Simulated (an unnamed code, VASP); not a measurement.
# LiH27C23N18: VASP beside the unnamed code

One calculation is typed for both programs; each brings its own data sets. How far apart do they land? Of the first pair: The structure shown is frame 67 of the unnamed code's trajectory.

Program: the unnamed code. Level of theory: plane waves, with VASP 6.6.1 beside it; LDA. Results are calculated unless marked as measured.

**1. Starting point**

The cell holds 69 atoms: 23 C, 18 N, 27 H and 1 Li. Cell: a = 9.214 Å, b = 9.214 Å, c = 9.214 Å, α = 90.0°, β = 90.0°, γ = 90.0°. As first built, before any earlier steps moved the atoms or strained the cell (in the runner's words): 3 MMIM+, 4 dicyanamide, 1 Li+ placed at random, at 1.19 g/cm^3; overlaps pushed apart, then 10 ps at 700 K with Joung-Cheatham ions (J. Phys. Chem. B 112, 9020 (2008)); MMFF94 bonds, angles, torsions, charges and radii (Halgren, J. Comput. Chem. 17, 490 (1996)) in harmonic and 12-6 forms; charges of ions scaled by 0.8. Snapshot after 30 ps at 350 K and fixed volume.

As a file:

```xyz
69
Lattice="9.2143 0.0000 0.0000 0.0000 9.2143 0.0000 0.0000 0.0000 9.2143" Properties=species:S:1:pos:R:3 pbc="T T T"
C     5.6340    3.3237    8.4329
C     3.7950    2.6093    0.5842
C     3.1711    1.4386    0.8416
C     2.7063    8.6759    8.6357
C     4.3341    1.3109    8.1037
C     3.2013    6.0006    2.8847
C     4.9161    7.5523    1.6137
C     5.4867    8.7196    2.0312
C     5.4588    0.9666    4.0096
C     4.2537    8.0207    3.7476
C     8.9340    2.8723    1.6880
C     8.6806    0.4943    0.8388
C     8.8325    8.4841    1.4704
C     8.8881    7.6654    3.8695
C     8.8519    0.8165    3.0851
C     2.5952    5.2940    8.2089
C     1.6925    4.9480    6.1230
C     6.2571    4.6132    3.1368
C     6.8682    3.7246    5.1278
C     6.0174    7.8404    7.1212
C     7.6328    6.2811    8.0310
C     1.3154    1.7037    6.8153
C     2.1209    1.8324    4.6991
N     4.4704    2.5082    8.5943
N     3.5148    0.6756    8.9227
N     4.0922    7.1837    2.7164
N     5.0505    8.9927    3.2962
N     8.7056    1.4271    1.9269
N     8.8045    8.7040    2.8177
N     2.2523    5.6228    0.1406
N     2.9525    4.9839    6.8596
N     0.8587    4.6942    5.3236
N     6.5896    4.8184    2.0188
N     5.8541    4.4580    4.4979
N     7.7072    3.2187    5.8407
N     5.0153    8.1842    6.5876
N     7.3063    7.5451    7.5802
N     8.2840    5.3802    8.4426
N     0.8650    2.2652    7.7285
N     1.8483    0.9486    5.8033
N     2.4165    2.3224    3.6469
H     5.3415    4.2747    8.7262
H     6.4461    2.9410    9.1434
H     6.0784    3.3823    7.4570
H     3.9016    3.4848    1.2491
H     2.4984    1.1776    1.6583
H     2.5931    8.1434    0.3798
H     1.6462    9.0338    8.3587
H     3.0905    7.9592    7.9758
H     4.8158    0.8696    7.2228
H     2.0897    6.3307    2.8064
H     3.3035    5.1724    2.2101
H     3.3828    5.6530    3.8783
H     4.9740    6.7731    0.8315
H     6.2776    0.1706    1.6744
H     6.5401    1.1427    4.0976
H     5.0014    1.8666    3.5668
H     5.1207    0.7338    5.0256
H     4.1038    7.8106    4.7966
H     0.8003    2.9458    1.5963
H     8.4165    3.3161    0.7910
H     8.6135    3.4938    2.5119
H     8.5932    0.8603    9.0268
H     8.9790    7.4730    1.1499
H     9.1203    6.6748    3.4764
H     0.4185    7.9588    4.6079
H     7.9255    7.5853    4.4193
H     8.8480    1.3996    4.0136
Li    8.9910    3.9359    6.9651
```

**2. The unnamed code: dynamics, LDA**

The unnamed code runs on its default PAW (the set named soft_2) files.

One frame of this run of dynamics is then solved in both programs, so the motion causes no difference.

File input.yaml:

```yaml
crystal:
  lattice:
    - [9.21435, 0.0, 0.0]
    - [0.0, 9.21435, 0.0]
    - [0.0, 0.0, 9.21435]
  atoms:
    - { symbol: C, position: [0.61026, 0.3551, 0.9055] }
    - { symbol: "N", position: [0.48865, 0.26434, 0.946] }
    - { symbol: C, position: [0.40871, 0.27098, 0.07685] }
    - { symbol: C, position: [0.32613, 0.15042, 0.09102] }
    - { symbol: "N", position: [0.36071, 0.06582, 0.96374] }
    - { symbol: C, position: [0.29376, 0.92566, 0.91972] }
    - { symbol: C, position: [0.44831, 0.14614, 0.8786] }
    - { symbol: H, position: [0.59935, 0.44884, 0.96769] }
    - { symbol: H, position: [0.71329, 0.29104, 0.93017] }
    - { symbol: H, position: [0.60518, 0.38942, 0.79475] }
    - { symbol: H, position: [0.42984, 0.35646, 0.15882] }
    - { symbol: H, position: [0.25668, 0.1154, 0.17644] }
    - { symbol: H, position: [0.34375, 0.84348, 0.98803] }
    - { symbol: H, position: [0.17654, 0.92491, 0.95513] }
    - { symbol: H, position: [0.29702, 0.89952, 0.81032] }
    - { symbol: H, position: [0.48875, 0.11865, 0.77237] }
    - { symbol: C, position: [0.35573, 0.64186, 0.31328] }
    - { symbol: "N", position: [0.43919, 0.77574, 0.30496] }
    - { symbol: C, position: [0.5214, 0.80922, 0.1834] }
    - { symbol: C, position: [0.60196, 0.93203, 0.22565] }
    - { symbol: "N", position: [0.55362, 0.96973, 0.36345] }
    - { symbol: C, position: [0.59094, 0.09232, 0.45742] }
    - { symbol: C, position: [0.4464, 0.88192, 0.40882] }
    - { symbol: H, position: [0.23571, 0.67049, 0.30922] }
    - { symbol: H, position: [0.39776, 0.56407, 0.23635] }
    - { symbol: H, position: [0.36776, 0.59771, 0.41907] }
    - { symbol: H, position: [0.53133, 0.72388, 0.09257] }
    - { symbol: H, position: [0.6867, 0.00312, 0.18044] }
    - { symbol: H, position: [0.70165, 0.08558, 0.49718] }
    - { symbol: H, position: [0.55993, 0.19979, 0.41415] }
    - { symbol: H, position: [0.51682, 0.07196, 0.54923] }
    - { symbol: H, position: [0.37663, 0.89068, 0.50103] }
    - { symbol: C, position: [0.95946, 0.30419, 0.19761] }
    - { symbol: "N", position: [0.95921, 0.14599, 0.21301] }
    - { symbol: C, position: [0.9668, 0.0522, 0.09966] }
    - { symbol: C, position: [0.96551, 0.92055, 0.16547] }
    - { symbol: "N", position: [0.97628, 0.94191, 0.31894] }
    - { symbol: C, position: [0.97005, 0.82127, 0.42115] }
    - { symbol: C, position: [0.96499, 0.08629, 0.34594] }
    - { symbol: H, position: [0.06654, 0.3354, 0.16317] }
    - { symbol: H, position: [0.88458, 0.33284, 0.10377] }
    - { symbol: H, position: [0.93471, 0.35961, 0.29821] }
    - { symbol: H, position: [0.94332, 0.10607, 0.99492] }
    - { symbol: H, position: [0.94306, 0.81641, 0.12742] }
    - { symbol: H, position: [0.9966, 0.71483, 0.37462] }
    - { symbol: H, position: [0.04731, 0.84351, 0.50763] }
    - { symbol: H, position: [0.85942, 0.82318, 0.46596] }
    - { symbol: H, position: [0.95497, 0.14107, 0.44976] }
    - { symbol: "N", position: [0.23334, 0.59479, 0.00724] }
    - { symbol: C, position: [0.26674, 0.57547, 0.88772] }
    - { symbol: "N", position: [0.33012, 0.5507, 0.74382] }
    - { symbol: C, position: [0.20298, 0.5258, 0.64306] }
    - { symbol: "N", position: [0.09428, 0.52449, 0.57792] }
    - { symbol: "N", position: [0.73291, 0.54248, 0.23172] }
    - { symbol: C, position: [0.68521, 0.52514, 0.34809] }
    - { symbol: "N", position: [0.62799, 0.49231, 0.48797] }
    - { symbol: C, position: [0.73702, 0.41468, 0.57044] }
    - { symbol: "N", position: [0.82197, 0.33769, 0.62109] }
    - { symbol: "N", position: [0.53385, 0.85633, 0.71671] }
    - { symbol: C, position: [0.65646, 0.84508, 0.75393] }
    - { symbol: "N", position: [0.80307, 0.85709, 0.80626] }
    - { symbol: C, position: [0.84765, 0.71848, 0.86434] }
    - { symbol: "N", position: [0.88048, 0.60083, 0.90748] }
    - { symbol: "N", position: [0.08111, 0.27281, 0.81523] }
    - { symbol: C, position: [0.13853, 0.1994, 0.73021] }
    - { symbol: "N", position: [0.20945, 0.10384, 0.6241] }
    - { symbol: C, position: [0.24864, 0.1814, 0.50151] }
    - { symbol: "N", position: [0.27591, 0.25088, 0.39872] }
    - { symbol: Li, position: [0.96797, 0.44811, 0.75802] }
kpoints:
  mp_grid: { grid: [1, 1, 1] }
hamiltonian:
  xc: lda
scf:
  occupations: { method: fixed }
output:
  forces: true
md:
  timestep: 0.5
  n_steps: 200
  ensemble: nve
  temperature: 350
  initial_velocities: maxwell_boltzmann
  seed: 4079
```

The run is started by

```sh
dft run input.yaml --threads 4 --pin off --max-ram 8192MiB --backend cpu --events-out ev --progress --plain --runs-dir out
```

Numbers of over 12 decimals in the logs are rounded to 6 here.

Log:

```text
Warning: md: disabling space-group detection — thermal motion breaks the input geometry's symmetry, so no spatial operation reduces the k-mesh or symmetrises the density; time reversal is kept, so that k and −k are solved as one point where they differ and the mesh holds both, and exact exchange and, on two spinor components, a DFT+U term hold to it where the run has them: on two components no moment then forms, and  [...]
Engine: dft, aarch64-unknown-linux-gnu
Pseudopotentials: kind: paw
Pseudopotential: C, paw, valence charge 4, recommended cutoff 420 eV (normal), C.paw
Pseudopotential: N, paw, valence charge 5, recommended cutoff 420 eV (normal), N.paw
Pseudopotential: H, paw, valence charge 1, recommended cutoff 420 eV (normal), H.paw
Pseudopotential: Li, paw, valence charge 3, recommended cutoff 420 eV (normal), Li.paw
Functional definition: SPW92
  exchange = slater_x
  correlation = pw_c
Crystal: 69 atoms, lattice volume = 782.337 Å³
Basis set: ecut = 420 eV, 15419 PW (Γ)
Bands: 175, of which v1, the nominal top of the filled ones, is band 106 counted from 1 (105 counted from 0)
Symmetry: 1 space group operations
k-points: 1
Non-local potential: C, projectors of the file, l = 0: 2, l = 1: 2, l = 2: 1
Non-local potential: N, projectors of the file, l = 0: 2, l = 1: 2, l = 2: 1
Non-local potential: H, projectors of the file, l = 0: 2, l = 1: 1
Non-local potential: Li, projectors of the file, l = 0: 3, l = 1: 2, l = 2: 1
PAW form: soft (Blöchl's): semilocal exchange-correlation on the pseudo side does not see the compensation charge
PAW frozen core: C, regenerated for the run's functional, and the local potential with it (the file was generated under x = pbe(κ = 0.804, μ = 0.219515), c = pbe(β = 0.066725))
PAW frozen core: N, regenerated for the run's functional, and the local potential with it (the file was generated under x = pbe(κ = 0.804, μ = 0.219515), c = pbe(β = 0.066725))
PAW one-centre angular grid: C, 110 points (default); XC on 64 Gauss nodes
PAW one-centre angular grid: N, 110 points (default); XC on 64 Gauss nodes
PAW one-centre angular grid: H, 110 points (default); XC on 64 Gauss nodes
PAW one-centre angular grid: Li, 110 points (default); XC on 64 Gauss nodes
Initial density: superposition of atomic densities (neutral atoms: chi_scale 0, normalization atom), corrected by the library's trained network
Initial wavefunctions: pseudopotential atomic-orbital guess
Functional: x = slater, c = lda
SCF iter   1: F=—  HF=-12929.429641 eV  |F-HF|=—  |Δ(HF+E_count)|=         —  Δρ=9.48e-3  dr2=6.33e-1  ethr=1.77e-3  ⟨swp⟩=5.0  Hψ=565  notcnv=0  defer=66
preconditioner: auto → Resta (q_TF=auto, 2.195 Å⁻¹)  ε∞=2.7  [insulator: Δε(μ)=3.083 eV  Ē_g=14.375 eV  n_scr=146 (ndim 8)  ℏωp=19.0 eV  f_vac=0.170  ε∞_Penn≈2.7]
SCF iter   2: F=—  HF=-12929.261372 eV  |F-HF|=—  |Δ(HF+E_count)|=   1.68e-1  Δρ=4.48e-3  dr2=1.33e-1  ethr=2.99e-4  ⟨swp⟩=2.0  Hψ=261  notcnv=0  defer=67
SCF iter   3: F=—  HF=-12929.224770 eV  |F-HF|=—  |Δ(HF+E_count)|=   3.66e-2  Δρ=2.22e-3  dr2=5.10e-2  ethr=6.27e-5  ⟨swp⟩=2.0  Hψ=206  notcnv=0  defer=26
automatic band count: iteration 3 solves 134 bands in place of 175: the levels show a gap, and the empty bands left out lie too high to hold charge; the band table lists the bands solved (type scf.n_extra_bands for more)
SCF iter   4: F=—  HF=-12929.213008 eV  |F-HF|=—  |Δ(HF+E_count)|=   1.18e-2  Δρ=8.81e-4  dr2=8.38e-3  ethr=2.41e-5  ⟨swp⟩=2.0  Hψ=206  notcnv=0  defer=26
SCF iter   5: F=—  HF=-12929.211645 eV  |F-HF|=—  |Δ(HF+E_count)|=   1.36e-3  Δρ=3.73e-4  dr2=1.35e-3  ethr=3.95e-6  ⟨swp⟩=2.0  Hψ=246  notcnv=0  defer=26
SCF iter   6: F=—  HF=-12929.211551 eV  |F-HF|=—  |Δ(HF+E_count)|=   9.46e-5  Δρ=1.70e-4  dr2=2.95e-4  ethr=6.35e-7  ⟨swp⟩=2.0  Hψ=210  notcnv=0  defer=24
SCF iter   7: F=—  HF=-12929.211539 eV  |F-HF|=—  |Δ(HF+E_count)|=   1.20e-5  Δρ=7.72e-5  dr2=5.50e-5  ethr=1.39e-7  ⟨swp⟩=2.0  Hψ=210  notcnv=0  defer=22
SCF iter   8: F=—  HF=-12929.212550 eV  |F-HF|=—  |Δ(HF+E_count)|=   1.01e-3  Δρ=2.28e-5  dr2=4.42e-6  ethr=2.60e-8  ⟨swp⟩=2.0  Hψ=231  notcnv=0  defer=22
SCF iter   9: F=—  HF=-12929.212552 eV  |F-HF|=—  |Δ(HF+E_count)|=   2.14e-6  Δρ=1.05e-5  dr2=1.01e-6  ethr=2.09e-9  ⟨swp⟩=2.0  Hψ=218  notcnv=0  defer=22
SCF iter  10: F=—  HF=-12929.212552 eV  |F-HF|=—  |Δ(HF+E_count)|=   3.44e-7  Δρ=5.74e-6  dr2=3.30e-7  ethr=4.76e-10  ⟨swp⟩=2.0  Hψ=213  notcnv=0  defer=22
[...]
md step   193: t =    96.50 fs  T =   505.0 K  F+E_penalty+E_count = -12930.57717072 eV  E_kin = 4.438850 eV  conserved = -12926.13832048 eV  (4 SCF iters)
[... from here on, the SCF cycles and remarks between the steps are left out ...]
md step   194: t =    97.00 fs  T =   504.1 K  F+E_penalty+E_count = -12930.56755684 eV  E_kin = 4.430557 eV  conserved = -12926.13699991 eV  (4 SCF iters)
md step   195: t =    97.50 fs  T =   507.7 K  F+E_penalty+E_count = -12930.59925418 eV  E_kin = 4.462805 eV  conserved = -12926.13644885 eV  (5 SCF iters)
md step   196: t =    98.00 fs  T =   516.9 K  F+E_penalty+E_count = -12930.68017271 eV  E_kin = 4.543491 eV  conserved = -12926.13668137 eV  (5 SCF iters)
md step   197: t =    98.50 fs  T =   531.2 K  F+E_penalty+E_count = -12930.80654528 eV  E_kin = 4.669107 eV  conserved = -12926.13743877 eV  (4 SCF iters)
md step   198: t =    99.00 fs  T =   549.3 K  F+E_penalty+E_count = -12930.96664463 eV  E_kin = 4.828250 eV  conserved = -12926.13839508 eV  (5 SCF iters)
md step   199: t =    99.50 fs  T =   569.6 K  F+E_penalty+E_count = -12931.14574103 eV  E_kin = 5.006464 eV  conserved = -12926.13927728 eV  (4 SCF iters)
md step   200: t =   100.00 fs  T =   590.5 K  F+E_penalty+E_count = -12931.33033670 eV  E_kin = 5.190423 eV  conserved = -12926.13991363 eV  (9 SCF iters)
SCF converged after 9 iterations
Free energy (F): -12931.330337 eV
Harris-Foulkes:  -12931.330337 eV  (|F-HF|=4.38e-9)
Internal energy: -12931.330337 eV  (E = F + TS)
E sigma→0 (E₀):  -12931.330337 eV
Fermi energy:    0.553108 eV
--- Per-component energies (eV) ---
  E_band       = -1732.595243
  E_kinetic    = 4813.306274
  E_local      = -15189.907141  (includes V_loc(G=0)·N_el)
  E_nonlocal   = 1537.784301
  E_hartree    = 5339.598036
  E_xc         = -2366.221199
  E_vxc        = -2991.479897  (∫ρ·V_xc dr)
  E_paw        = -4284.453583  (= ΣΔE_a)
  E_vpaw       = -581.462681  (= ΣTr[D̂ρ^β])
  E_aug_tail   = -0.032110  (compensation charges beyond the density's cutoff)
  E_ewald      = -2784.290855
  E_core_change = 2.885940  (= ΣΔE_core)
  E_smearing   = -0.000000  (= −TS)
  E_closure    = -0.000000  (closes the sum)
  Σ components = -12931.330337   (vs F -12931.330337, Δ=0.00e0)
--- Forces (eV/Å), atoms counted from 1 ---
  atom   1  C      0.42422220     1.53631999     2.14953530
  atom   2  N      1.27204000     2.04825888     0.08041363
  atom   3  C      0.50710253     0.26501462    -1.56613497
  atom   4  C      1.45715998    -0.72402941    -0.56712013
  atom   5  N     -3.19120276    -2.40999643     1.34038433
  atom   6  C     -2.00619809     0.18240914    -2.51844537
  atom   7  C      0.30446142    -1.19365154    -0.91818255
  atom   8  H     -0.78794800     0.61674384    -1.04408069
  atom   9  H     -0.09684423    -1.08609173    -0.77935094
  atom  10  H      0.11665077    -0.39556575     0.51181993
  atom  11  H     -0.27784542     0.76024471     0.52119210
  atom  12  H      0.52088407    -0.45333822    -0.79503244
  atom  13  H     -0.00926006    -0.21638508     0.50764378
  atom  14  H      0.88297757     0.68653327     1.47014208
  atom  15  H      0.60299035    -0.27796021     0.45884503
  atom  16  H     -0.05036166     0.17259020     0.40251379
  atom  17  C     -2.02390610     1.55932321     1.26777392
  atom  18  N      0.27231344     1.19838833     0.13361451
  atom  19  C      0.54160652     2.03747357     3.29012730
  atom  20  C     -0.61104588    -1.64540215    -0.11259653
  atom  21  N      0.62702554     1.35066077    -1.16622190
  atom  22  C     -0.57914560    -0.39319532    -0.04946755
  atom  23  C     -1.31868002    -1.94989299    -0.10947206
  atom  24  H      2.03405099    -1.03613809    -0.87598583
[...]
atom  62  C      3.75641537    -1.48363616    -0.26822983
  atom  63  N     -0.82272914    -0.71834514     0.24068605
  atom  64  N      1.19251786    -1.09499592    -2.51822229
  atom  65  C     -2.91606515     2.75560013     7.49915292
  atom  66  N      1.74757503    -1.32514471    -5.06955113
  atom  67  C     -0.02462555    -1.06295251     1.25156152
  atom  68  N      0.34595901     0.76061173    -0.98588781
  atom  69  Li     0.23018600     0.97186649     0.29969467
  max |Σ_I F_I| component: 1.20e-4 eV/Å
--- MD trajectory: 200 steps, t = 0.0 → 100.0 fs ---
  final state: T = 590.5 K   F+E_penalty+E_count = -12931.33033670 eV   E_kin = 5.190423 eV
  conserved energy: peak-to-peak 1.107e-2 eV (1.604e-4 eV/atom) over 100.0 fs
```

Run time: 4.9 min. Hardware: 4 threads of Arm Neoverse V2, shared host; peak memory 0.66 GiB.

Reading the cycles: dr2 is the Hartree energy of the density residual (eV), the measure of convergence; HF is the Harris–Foulkes estimate of the energy, which meets the free energy F at convergence.

(Part 1 of 3 ends here.)

[Lines on the potential files, build, host, timing and source positions are cut from VASP's logs without a mark.]

[Logs are printed without paths, hosts, clocks, repeated set-up lines and the standing remarks that a program may print on its own settings, such as how far it seeks lower states.]

[Hosts, paths, dates, database ids (printed as entryN), source tags and the programs' standing remarks are cut or masked in the printed files.]

[VASP runs that did not converge can be left out without a line of their own.]

[The MMFF94 radii named for the starting cell were scaled by 0.96; in molecules described by MMFF94, hydrogen bound to N, O or S took a small fixed 12-6 site in their place.]
